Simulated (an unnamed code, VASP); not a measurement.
# Cross-check of Sn between VASP and the unnamed code, part 3 of 5

Aim: how closely do two programs agree when they are given the same cell, functional and k mesh? The structure shown is the end of the unnamed-code relaxation below.

VASP 6.6.1 and the unnamed code.

So far: The structure; the unnamed code: relaxation, PBEsol; VASP: single point, PBEsol, pair 1.

**3. VASP: single point, PBEsol, pair 1 (continued)**

Level of this step: PBEsol; plane waves and PAW (Sn_d) (VASP).

Numbers of over 12 decimals in the logs are rounded to 6 here.

OUTCAR, selected parts (step 3):

```text
ion  position               nearest neighbor table
   1  0.500  0.500  0.500-   2 2.73   2 2.73   2 2.73   2 2.73
   2  0.750  0.750  0.750-   1 2.73   1 2.73   1 2.73   1 2.73

  LATTYP: Found a trigonal (rhomboedric) cell.
 ALAT       =     4.4635343560
 COS(alpha) =     0.4995983241

 Subroutine GETGRP returns: Found 12 space group operations
 (whereof  6 operations were pure point group operations)

The static configuration has the point symmetry C_3v.
 The point group associated with its full space group is D_3d.

   k-points           NKPTS =   1728   k-points in BZ     NKDIM =   1728   number of bands    NBANDS=     20

   dimension x,y,z NGX =    36 NGY =   36 NGZ =   36
   dimension x,y,z NGXF=    72 NGYF=   72 NGZF=   72

   ENCUT  =  500.0 eV  36.75 Ry    6.06 a.u.   8.14  8.14  8.14*2*pi/ulx,y,z

   NELECT =      28.0000    total number of electrons

 k-points in reciprocal lattice and weights: Points of the shifted mesh
   0.04166667  0.04166667  0.04166667       0.001
   0.04166667  0.04166667  0.12500000       0.001
   0.04166667  0.04166667  0.20833333       0.001
   0.04166667  0.04166667  0.29166667       0.001
   0.04166667  0.04166667  0.37500000       0.001
   0.04166667  0.04166667  0.45833333       0.001
   0.04166667  0.04166667  0.54166667       0.001
   0.04166667  0.04166667  0.62500000       0.001
   0.04166667  0.04166667  0.70833333       0.001
[...]
0.95833333  0.95833333  0.87500000       0.001
   0.95833333  0.95833333  0.95833333       0.001

 average (electrostatic) potential at core
       1-100.5221       2-100.5221

 E-fermi :   6.4813

 k-point     1 :       0.0417    0.0417    0.0417
  band No.  band energies     occupation
    ...
     10     -14.9010      2.00000
     11      -4.7945      2.00000
     12       5.7460      2.00000
     13       6.4431      1.99968
     14       6.4431      1.99968
     15       6.9090      0.00000
     16       8.6124      0.00000
     17       8.6124      0.00000
     18       8.6406      0.00000
     19      11.4194      0.00000
    ...

 k-point     2 :       0.0417    0.0417    0.1250
  band No.  band energies     occupation
    ...
     10     -14.8834      2.00000
     11      -4.6966      2.00000
     12       4.7186      2.00000
     13       5.9942      2.00000
     14       6.3678      2.00000
     15       7.3645      0.00000
     16       8.7149      0.00000
     17       8.8112      0.00000
     18       9.2930      0.00000
     19      11.9346      0.00000
    ...

 k-point     3 :       0.0417    0.0417    0.2083
  band No.  band energies     occupation
    ...
     10     -14.8683      2.00000
     11      -4.4555      2.00000
     12       3.3503      2.00000
     13       5.5836      2.00000
     14       6.0584      2.00000
     15       7.2953      0.00000
     16       9.0897      0.00000
     17       9.3354      0.00000
     18      10.2593      0.00000
     19      12.6560      0.00000
    ...

  Total        2.1945951      2.1945951      2.1945951      0.0010296      0.0010296      0.0010296
  in kB       55.8832723     55.8832723     55.8832723      0.0262169      0.0262169      0.0262169
  external PRESSURE =      55.8832723 kB  Pullay stress =       0.0000000 kB

  energy-cutoff  :      500.00
  volume of cell :       62.92
      direct lattice vectors                 reciprocal lattice vectors
    -0.001267640  3.156195284  3.156195284    -0.158323180  0.158386794  0.158386794
     3.156195284 -0.001267640  3.156195284     0.158386794 -0.158323180  0.158386794
     3.156195284  3.156195284 -0.001267640     0.158386794  0.158386794 -0.158323180

 POSITION                                       TOTAL-FORCE (eV/Angst)
 -----------------------------------------------------------------------------------
      3.15515      3.15515      3.15515         0.000436      0.000436      0.000436
      4.73376      4.73376      4.73376        -0.000436     -0.000436     -0.000436
 -----------------------------------------------------------------------------------
    total drift:                               -0.000000     -0.000000     -0.000000

  FREE ENERGIE OF THE ION-ELECTRON SYSTEM (eV)
  ---------------------------------------------------
  free  energy   TOTEN  =        -8.3552886254 eV

  energy  without entropy=       -8.3552885672  energy(sigma->0) =       -8.35528860

 total charge
# of ion       s       p       d       tot
------------------------------------------
    1        1.152   1.305   9.982  12.440
    2        1.152   1.305   9.982  12.440
--------------------------------------------------
tot          2.304   2.611  19.964  24.879

[... 3 further parts left out ...]
```

The run ends at a pressure of 5.59 GPa, with forces up to 7.6e-4 eV/Å.

**4. Comparison**

Known differences besides the potentials themselves: the cutoff is 420 eV in the unnamed code and 500 eV in VASP; the unnamed code makes its cores anew for this functional, VASP keeps those of its PBE data sets; the unnamed code's pressure holds a Pulay correction, VASP's none. Total energies have different zeros and are not compared.

The two programs side by side:

```tsv
quantity	unnamed code	VASP	difference
pressure (GPa)	5.66	5.59	+0.08
gap on the k mesh (eV)	0.071	0.074	-0.003
```

A gap on the mesh is an upper bound, since the band edges may lie between its points.

**5. The unnamed code: relaxation, PBEsol**

This run makes the geometry at which the two programs are then compared. The cell compared in this pair holds 72.71 Å³, against 62.92 Å³ for the pair before.

The structure compared here is the end of the unnamed-code relaxation.

input.yaml

```yaml
crystal:
  lattice:
    - [-0.0048689434, 3.3102613935, 3.3102613935]
    - [3.3102613935, -0.0048689434, 3.3102613935]
    - [3.3102613935, 3.3102613935, -0.0048689434]
  atoms:
    - { symbol: Sn, position: [0.4998157118, 0.4998157118, 0.4998157118] }
    - { symbol: Sn, position: [0.7501842882, 0.7501842882, 0.7501842882] }
kpoints:
  mp_grid: { grid: [12, 12, 12], shift: [0.5, 0.5, 0.5] }
hamiltonian:
  xc: pbesol
  pseudopotentials: { kind: paw, paw: { folder: soft_1 }, xc_functional: pbe }
scf:
  occupations: { method: gaussian, width: 0.015 }
output:
  forces: true
  stress: true
  eigenvalues: true
relax:
  adjacent_minimum: "off"
  f_tol: 0.001
  max_steps: 60
  cell: { stress_tol: 0.01, fix: [volume] }
```

The run is started by

```
> dft run input.yaml --threads 4 --pin off --max-ram 10240MiB --backend cpu --events-out ev --progress --plain --runs-dir out
```

The log of the run:

```text
[...]
Crystal: 2 atoms, lattice volume = 72.707 Å³
Basis set: ecut = 420 eV, 1411 PW (Γ), exchange–correlation on 64×64×64 points (8 copies of the dense FFT grid, shifted against one another)
Bands: 18, of which v1, the nominal top of the filled ones, is band 14 counted from 1 (13 counted from 0)
Symmetry: 12 space group operations
[...]
k-points: 182 of 1728
[...]
--- Relaxed structure (1 steps of the walk, 1 accepted, 1 SCFs on fresh bases) ---
[...]
cell:  # Å, volume = 72.7066 Å³
    - [-0.0048689434, 3.3102613935, 3.3102613935]
    - [3.3102613935, -0.0048689434, 3.3102613935]
    - [3.3102613935, 3.3102613935, -0.0048689434]
  atoms:
    - { symbol: Sn, position: [0.4998157118, 0.4998157118, 0.499816] }
    - { symbol: Sn, position: [0.7501842882, 0.7501842882, 0.7501842882] }
[key lines of the parts left out:]
SCF converged after 6 iterations
Free energy (F): -11899.633285 eV
Fermi energy:    6.977262 eV
P = ⅓ Tr σ = -1.4951 GPa (-14.951 kbar)
```

The job ended after 7.5 s (4 threads of Arm Neoverse V2, shared host; peak memory 0.49 GiB).

(Part 3 of 5 ends here.)

[Lines on the potential files, build, host, timing and source positions are cut from VASP's logs without a mark.]

[Logs are printed without paths, hosts, clocks, repeated set-up lines and the standing remarks that a program may print on its own settings, such as how far it seeks lower states.]

[Hosts, paths, dates, database ids (printed as entryN), source tags and the programs' standing remarks are cut or masked in the printed files.]

[VASP runs that did not converge can be left out without a line of their own.]
